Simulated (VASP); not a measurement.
# The (2 1 1) face of Al (space group 225) in VASP

Aim: model the (2 1 1) face of Al (space group 225) by a slab and find how far its highest filled level lies below the vacuum.

Main program and level: VASP 6.6.1; PBEsol; plane waves and PAW (Al).

### 1. Set-up

The cell holds 16 atoms: 16 Al. Its edges and angles: a = 2.864 Å, b = 9.055 Å, c = 26.399 Å, α = 90.0°, β = 90.0°, γ = 129.2°. It derives from Al (Aluminum). Vacuum lies along c.

As a file:

```xyz
16
Lattice="2.8635 0.0000 0.0000 -5.7270 7.0141 0.0000 0.0000 0.0000 26.3993" Properties=species:S:1:pos:R:3
Al   -2.8635    5.9912   19.3993
Al   -1.4318    3.6532   18.5727
Al    0.0000    1.3151   17.7461
Al   -4.2953    5.9912   16.9195
Al   -2.8635    3.6532   16.0929
Al    1.4318    1.3151   15.2662
Al   -2.8635    5.9912   14.4396
Al   -1.4318    3.6532   13.6130
Al    0.0000    1.3151   12.7864
Al   -4.2953    5.9912   11.9597
Al   -2.8635    3.6532   11.1331
Al    1.4318    1.3151   10.3065
Al   -2.8635    5.9912    9.4799
Al   -1.4318    3.6532    8.6532
Al    0.0000    1.3151    7.8266
Al   -4.2953    5.9912    7.0000
```

### 2. Surface relaxation

The free atoms relax, while those held by selective dynamics keep their cut positions.

INCAR reads:

```
SYSTEM = Al
PREC = Normal
ENCUT = 300
EDIFF = 1E-05
NELM = 120
ISMEAR = 0
SIGMA = 0.05
LREAL = Auto
ALGO = Fast
GGA = PS
NBANDS = 40
LORBIT = 11
LWAVE = .FALSE.
LCHARG = .FALSE.
KPAR = 4
IBRION = 2
NSW = 40
ISIF = 2
EDIFFG = -0.03
POTIM = 0.4
MAXMIX = 40
IDIPOL = 3
LDIPOL = .TRUE.
DIPOL = 0.5 0.5 0.5
```

POSCAR reads:

```
Al
1.0
    2.8635066922      0.0000000000      0.0000000000
   -5.7270133843      7.0141302708      0.0000000000
    0.0000000000      0.0000000000     26.3993476966
Al
16
Selective dynamics
Direct
    0.7083333330      0.8541666670      0.7348419330  T T T
    0.5416666670      0.5208333330      0.7035296750  T T T
    0.3750000000      0.1875000000      0.6722174180  T T T
    0.2083333330      0.8541666670      0.6409051600  T T T
    0.0416666670      0.5208333330      0.6095929020  T T T
    0.8750000000      0.1875000000      0.5782806440  F F F
    0.7083333330      0.8541666670      0.5469683870  F F F
    0.5416666670      0.5208333330      0.5156561290  F F F
    0.3750000000      0.1875000000      0.4843438710  F F F
    0.2083333330      0.8541666670      0.4530316130  F F F
    0.0416666670      0.5208333330      0.4217193560  F F F
    0.8750000000      0.1875000000      0.3904070980  T T T
    0.7083333330      0.8541666670      0.3590948400  T T T
    0.5416666670      0.5208333330      0.3277825820  T T T
    0.3750000000      0.1875000000      0.2964703250  T T T
    0.2083333330      0.8541666670      0.2651580670  T T T
```

KPOINTS reads:

```
Automatic mesh
0
Gamma
11 11 1
0 0 0
```

PAW data sets: Al (PBE family, release 64).

Command:

```console
> mpirun -np 4 vasp_std
```

The program printed:

```text
[banner, memory and clock lines left out]
running    4 mpi-ranks, on    1 nodes
 distrk:  each k-point on    1 cores,    4 groups
 distr:  one band on    1 cores,    1 groups

 POSCAR found type information on POSCAR Al
 POSCAR found :  1 types and      16 ions
|                                                                             |
|               ----> ADVICE to this user running VASP <----                  |
|                                                                             |
|     You enforced a specific xc type in the INCAR file but a different       |
|     [... a line on the potential file left out ...]
|     I HOPE YOU KNOW WHAT YOU ARE DOING!                                     |
|                                                                             |

 LDA part: xc-table for (Slater+PW92), standard interpolation
 POSCAR, INCAR and KPOINTS ok, starting setup
 FFT: planning ... GRIDC
 FFT: planning ... GRID_SOFT
 FFT: planning ... GRID
 WAVECAR not read
 entering main loop
       N       E                     dE             d eps       ncg     rms          rms(c)
DAV:   1     0.808513934916E+02    0.80851E+02   -0.11273E+04  2904   0.578E+02
DAV:   2    -0.570044387080E+02   -0.13786E+03   -0.12694E+03  3760   0.123E+02
DAV:   3    -0.645577214877E+02   -0.75533E+01   -0.73251E+01  3888   0.276E+01
DAV:   4    -0.648261507172E+02   -0.26843E+00   -0.26768E+00  4440   0.592E+00
DAV:   5    -0.648368566200E+02   -0.10706E-01   -0.10704E-01  4480   0.109E+00    0.621E+00
RMM:   6    -0.643167132677E+02    0.52014E+00   -0.59407E+00  2962   0.293E+00    0.427E+00
RMM:   7    -0.628394383968E+02    0.14773E+01   -0.95461E-01  3016   0.166E+00    0.253E+00
RMM:   8    -0.626247449300E+02    0.21469E+00   -0.30172E-01  3003   0.128E+00    0.606E-01
RMM:   9    -0.626163266722E+02    0.84183E-02   -0.46427E-02  3133   0.631E-01    0.311E-01
RMM:  10    -0.626178216345E+02   -0.14950E-02   -0.12445E-02  3094   0.377E-01    0.113E-01
RMM:  11    -0.626184755119E+02   -0.65388E-03   -0.64767E-03  3255   0.229E-01    0.709E-02
RMM:  12    -0.626191695292E+02   -0.69402E-03   -0.21150E-03  3388   0.135E-01    0.264E-02
RMM:  13    -0.626195163444E+02   -0.34682E-03   -0.49270E-04  2919   0.686E-02    0.166E-02
RMM:  14    -0.626198741335E+02   -0.35779E-03   -0.31714E-04  2724   0.463E-02    0.102E-02
RMM:  15    -0.626201009205E+02   -0.22679E-03   -0.11418E-04  2656   0.315E-02    0.573E-03
RMM:  16    -0.626201818483E+02   -0.80928E-04   -0.39403E-05  2275   0.196E-02    0.629E-03
RMM:  17    -0.626203064381E+02   -0.12459E-03   -0.19533E-05  2156   0.132E-02    0.409E-03
RMM:  18    -0.626204895840E+02   -0.18315E-03   -0.20176E-05  2139   0.121E-02    0.304E-03
RMM:  19    -0.626205327216E+02   -0.43138E-04   -0.55067E-06  2016   0.732E-03    0.167E-03
RMM:  20    -0.626205638084E+02   -0.31087E-04   -0.39277E-06  1871   0.569E-03    0.740E-04
RMM:  21    -0.626205683333E+02   -0.45249E-05   -0.97273E-07  1598   0.420E-03
   1 F= -.62620568E+02 E0= -.62616959E+02  d E =-.626206E+02
 curvature:   0.00 expect dE= 0.000E+00 dE for cont linesearch  0.000E+00
 trial: gam= 0.00000 g(F)=  0.121E-01 g(S)=  0.000E+00 ort = 0.000E+00 (trialstep = 0.100E+01)
 search vector abs. value=  0.121E-01
 bond charge predicted
       N       E                     dE             d eps       ncg     rms          rms(c)
DAV:   1    -0.626319453006E+02   -0.11381E-01   -0.48416E-02  3392   0.815E-01    0.761E-02
RMM:   2    -0.626317284436E+02    0.21686E-03   -0.20971E-03  3058   0.181E-01    0.278E-02
RMM:   3    -0.626319405510E+02   -0.21211E-03   -0.63330E-04  3137   0.915E-02    0.213E-02
RMM:   4    -0.626319265748E+02    0.13976E-04   -0.14709E-04  3204   0.486E-02    0.166E-02
RMM:   5    -0.626319349370E+02   -0.83622E-05   -0.33181E-05  2276   0.235E-02
   2 F= -.62631935E+02 E0= -.62628340E+02  d E =-.113666E-01
[... from here on, the cycles between the ionic steps are left out ...]
   3 F= -.62657914E+02 E0= -.62654359E+02  d E =-.373460E-01
   4 F= -.62672960E+02 E0= -.62669178E+02  d E =-.523919E-01
   5 F= -.62673999E+02 E0= -.62670280E+02  d E =-.534311E-01
   6 F= -.62685792E+02 E0= -.62681804E+02  d E =-.117922E-01
   7 F= -.62692936E+02 E0= -.62688728E+02  d E =-.189363E-01
   8 F= -.62694883E+02 E0= -.62690727E+02  d E =-.194756E-02
   9 F= -.62695248E+02 E0= -.62691121E+02  d E =-.231246E-02
 curvature:  -3.72 expect dE=-0.887E-03 dE for cont linesearch -0.230E-06
 trial: gam= 0.25306 g(F)=  0.238E-03 g(S)=  0.000E+00 ort = 0.833E-05 (trialstep = 0.377E+01)
 search vector abs. value=  0.315E-03
 bond charge predicted
       N       E                     dE             d eps       ncg     rms          rms(c)
DAV:   1    -0.626960049891E+02   -0.76036E-03   -0.14936E-02  3152   0.493E-01    0.264E-01
RMM:   2    -0.626959227494E+02    0.82240E-04   -0.61003E-04  3088   0.104E-01    0.178E-01
RMM:   3    -0.626959418682E+02   -0.19119E-04   -0.18742E-04  3106   0.529E-02    0.280E-01
RMM:   4    -0.626959773770E+02   -0.35509E-04   -0.39007E-05  2514   0.275E-02    0.301E-01
RMM:   5    -0.626960182321E+02   -0.40855E-04   -0.13511E-05  1904   0.161E-02    0.271E-01
RMM:   6    -0.626960196539E+02   -0.14218E-05   -0.59484E-06  1860   0.110E-02
  10 F= -.62696020E+02 E0= -.62691905E+02  d E =-.771501E-03
 trial-energy change:   -0.000772  1 .order   -0.000743   -0.000907   -0.000578
 step:  10.4040(harm= 10.4040)  dis= 0.01567  next Energy=   -62.696499 (dE=-0.125E-02)
 reached required accuracy - stopping structural energy minimisation
```

Wall time 12 min (4 MPI ranks of AMD EPYC 7R43, shared host); peak memory 1.4 GiB.

Lines that name or quote the potential files are left out of all logs, and their timing lines are given in words.

From OUTCAR (step 2):

```text
ion  position               nearest neighbor table
   1  0.708  0.854  0.735-   3 2.86   4 2.86   4 2.86   2 2.86   2 2.86
   2  0.542  0.521  0.704-   3 2.86   5 2.86   5 2.86   3 2.86   4 2.86   1 2.86   1 2.86
   3  0.375  0.188  0.672-   1 2.86   2 2.86   2 2.86   4 2.86   4 2.86   5 2.86   6 2.86   6 2.86

  LATTYP: Found a simple orthorhombic cell.
 ALAT       =     2.8635066922
 B/A-ratio  =     2.4494897427
 C/A-ratio  =     9.2192372969

 Subroutine GETGRP returns: Found  4 space group operations
 (whereof  2 operations were pure point group operations)

The static configuration has the point symmetry C_1h.
 The point group associated with its full space group is C_2h.

 Found     36 irreducible k-points:

   k-points           NKPTS =     36   k-points in BZ     NKDIM =     36   number of bands    NBANDS=     40

   dimension x,y,z NGX =    12 NGY =   40 NGZ =  112
   dimension x,y,z NGXF=    24 NGYF=   80 NGZF=  224

   ENCUT  =  300.0 eV  22.05 Ry    4.70 a.u.   4.04 12.79 37.28*2*pi/ulx,y,z

   NELECT =      48.0000    total number of electrons

 k-points in reciprocal lattice and weights: Automatic mesh
   0.00000000  0.00000000  0.00000000       0.008
   0.09090909  0.00000000  0.00000000       0.033
   0.18181818  0.00000000  0.00000000       0.033
   0.27272727  0.00000000  0.00000000       0.033
   0.36363636  0.00000000  0.00000000       0.033
   0.45454545  0.00000000  0.00000000       0.033
   0.00000000  0.09090909  0.00000000       0.017
   0.09090909  0.09090909  0.00000000       0.033
   0.18181818  0.09090909  0.00000000       0.033
[...]
0.00000000  0.45454545  0.00000000       0.017
   0.27272727  0.45454545  0.00000000       0.017

 dipolmoment           0.000000      0.000000      0.000000 electrons x Angstroem

 average (electrostatic) potential at core
       1 -78.3923       2 -78.4300       3 -78.4300       4 -78.3187       5 -78.3524
       6 -78.4044       7 -78.3831       8 -78.3770       9 -78.3770      10 -78.3831
      11 -78.4044      12 -78.3524      13 -78.3187      14 -78.4300      15 -78.4301
      16 -78.3923

 E-fermi :   1.9456

 k-point     1 :       0.0000    0.0000    0.0000
  band No.  band energies     occupation
    ...
     17      -1.1457      2.00000
     18      -0.1971      2.00000
     19      -0.0063      2.00000
     20       1.0177      2.00000
     21       1.5504      2.00000
     22       2.1876      0.00000
     23       2.5034      0.00000
     24       2.5493      0.00000
     25       2.9572      0.00000
     26       3.0083      0.00000
    ...

 k-point     2 :       0.0909    0.0000    0.0000
  band No.  band energies     occupation
    ...
     19       0.5993      2.00000
     20       0.7119      2.00000
     21       0.9746      2.00000
     22       1.2427      2.00000
     23       1.8958      1.84155
     24       2.1501      0.00000
     25       2.7090      0.00000
     26       3.1014      0.00000
     27       3.3951      0.00000
     28       3.8896      0.00000
    ...

 k-point     3 :       0.1818    0.0000    0.0000
  band No.  band energies     occupation
    ...
     19      -0.0213      2.00000
     20       0.6779      2.00000
     21       0.9758      2.00000
     22       1.2806      2.00000
     23       1.3763      2.00000
     24       1.9896      0.21312
     25       2.7219      0.00000
     26       3.0124      0.00000
     27       3.1275      0.00000
     28       3.3577      0.00000
    ...

  Total       -6.7986814     -4.3017879     -0.5065358     -0.0000000     -0.2841375     -0.0000000
  in kB      -20.5432923    -12.9985333     -1.5305782     -0.0000000     -0.8585666     -0.0000000
  external PRESSURE =     -11.6908013 kB  Pullay stress =       0.0000000 kB

  energy-cutoff  :      300.00
  volume of cell :      530.23
      direct lattice vectors                 reciprocal lattice vectors
     2.863506692  0.000000000  0.000000000     0.349222163  0.285138702  0.000000000
    -5.727013384  7.014130271  0.000000000     0.000000000  0.142569351  0.000000000
     0.000000000  0.000000000 26.399347697     0.000000000  0.000000000  0.037879724

 POSITION                                       TOTAL-FORCE (eV/Angst)
 -----------------------------------------------------------------------------------
     -2.86351      5.95142     19.25460        -0.000000     -0.006543     -0.001516
     -1.43175      3.66740     18.48758        -0.000000     -0.015576     -0.000180
      0.00000      1.32920     17.82903        -0.000000     -0.004611     -0.021732
     -4.29526      5.99457     16.84467        -0.000000     -0.014030     -0.005238
     -2.86351      3.63890     16.06171         0.000000      0.005567     -0.019338
      1.43175      1.31515     15.26623         0.000000      0.011501      0.072457
     -2.86351      5.99124     14.43961         0.000000      0.012070     -0.062435
     -1.43175      3.65319     13.61299        -0.000000     -0.076539     -0.097511
      0.00000      1.31515     12.78636         0.000000      0.076539      0.097511
     -4.29526      5.99124     11.95974        -0.000000     -0.012070      0.062435
     -2.86351      3.65319     11.13312        -0.000000     -0.011501     -0.072457
      1.43175      1.32945     10.33763        -0.000000     -0.005567      0.019338
     -2.86351      5.98791      9.55468         0.000000      0.014030      0.005238
     -1.43175      3.63915      8.57032         0.000000      0.004611      0.021732
      0.00000      1.30095      7.91177         0.000000      0.015576      0.000180
     -4.29526      6.03105      7.14475         0.000000      0.006543      0.001516
 -----------------------------------------------------------------------------------
    total drift:                                0.000037     -0.000008      0.000025

  FREE ENERGIE OF THE ION-ELECTRON SYSTEM (eV)
  ---------------------------------------------------
  free  energy   TOTEN  =       -62.6960196539 eV

  energy  without entropy=      -62.6877913019  energy(sigma->0) =      -62.69190548

 reached required accuracy - stopping structural energy minimisation

 vacuum level on the upper side and lower side of the slab         5.940         5.941

 total charge
# of ion       s       p       d       tot
------------------------------------------
    1        0.475   0.299   0.000   0.774
    2        0.446   0.326   0.000   0.772
    3        0.444   0.318   0.000   0.763
    4        0.435   0.350   0.000   0.785
    5        0.432   0.348   0.000   0.781
    6        0.433   0.339   0.000   0.772
    7        0.432   0.345   0.000   0.777
    8        0.432   0.343   0.000   0.775
    9        0.432   0.343   0.000   0.775
   10        0.432   0.345   0.000   0.777
   11        0.433   0.339   0.000   0.772
   12        0.432   0.348   0.000   0.781
   13        0.435   0.350   0.000   0.785
   14        0.444   0.318   0.000   0.763
   15        0.446   0.326   0.000   0.772
   16        0.475   0.299   0.000   0.774
--------------------------------------------------
tot          7.057   5.340   0.000  12.397

[... 3 further parts left out ...]
```

The PAW data sets were made with PBE, which is usual practice but a small mismatch for other functionals. The run keeps the 4 symmetry operations of its start, so it cannot find a distortion of lower symmetry.

Step by step:

```csv
step,energy less that of the first step (eV),largest force (eV/Å)
1,0.0000,0.2704
2,-0.0114,0.2466
3,-0.0373,0.1690
4,-0.0524,0.2822
5,-0.0534,0.2412
6,-0.0652,0.1419
7,-0.0724,0.0626
8,-0.0743,0.0390
9,-0.0747,0.0314
10,-0.0755,0.0222
```

The atoms that moved most (Å):

```csv
atom,dx,dy,dz,length
Al16,0.000,0.040,0.145,0.150
Al1,0.000,-0.040,-0.145,0.150
Al15,0.000,-0.014,0.085,0.086
Al2,0.000,0.014,-0.085,0.086
Al14,0.000,-0.014,-0.083,0.084
Al3,0.000,0.014,0.083,0.084
Al13,0.000,-0.003,0.075,0.075
Al4,0.000,0.003,-0.075,0.075
```

The relaxed structure:

```cif
data_structure
_symmetry_space_group_name_H-M 'P 1'
_symmetry_Int_Tables_number 1
_cell_length_a 2.8635
_cell_length_b 9.0552
_cell_length_c 26.3993
_cell_angle_alpha 90.000
_cell_angle_beta 90.000
_cell_angle_gamma 129.232
_cell_volume 530.23
loop_
_atom_site_label
_atom_site_type_symbol
_atom_site_fract_x
_atom_site_fract_y
_atom_site_fract_z
_atom_site_occupancy
Al1 Al 0.69698 0.84849 0.72936 1
Al2 Al 0.54572 0.52286 0.70030 1
Al3 Al 0.37901 0.18950 0.67536 1
Al4 Al 0.20928 0.85464 0.63807 1
Al5 Al 0.03759 0.51880 0.60841 1
Al6 Al 0.87500 0.18750 0.57828 1
Al7 Al 0.70833 0.85417 0.54697 1
Al8 Al 0.54167 0.52083 0.51566 1
Al9 Al 0.37500 0.18750 0.48434 1
Al10 Al 0.20833 0.85417 0.45303 1
Al11 Al 0.04167 0.52083 0.42172 1
Al12 Al 0.87908 0.18954 0.39159 1
Al13 Al 0.70738 0.85369 0.36193 1
Al14 Al 0.53766 0.51883 0.32464 1
Al15 Al 0.37095 0.18547 0.29970 1
Al16 Al 0.21969 0.85984 0.27064 1
```

Numbers from this step:

| Item | Value |
| --- | --- |
| electronic cycles | 73 |
| electrons | 48 |
| free energy (TOTEN) | -62.6960 eV |
| energy at zero smearing | -62.6919 eV |
| Fermi energy | 1.946 eV |
| metallic | yes |
| dipole moment | 0, 0, 0 e·Å |

The run ended after 10 ionic steps, 0.075 eV below its first step, once the forces on the free atoms met EDIFFG = -0.03.

[end of part 1 of 3]

[Lines on the potential files, build, host, timing and source positions are cut from VASP's logs without a mark.]

[Logs are printed without paths, hosts, clocks, repeated set-up lines and the standing remarks that a program may print on its own settings, such as how far it seeks lower states.]

[Hosts, paths, dates, database ids (printed as entryN), source tags and the programs' standing remarks are cut or masked in the printed files.]

[Runs that stopped without an error message from VASP are left out.]

[In band tables of VASP the shares of atoms and orbitals are scaled to a sum of 1 inside the atoms' spheres.]
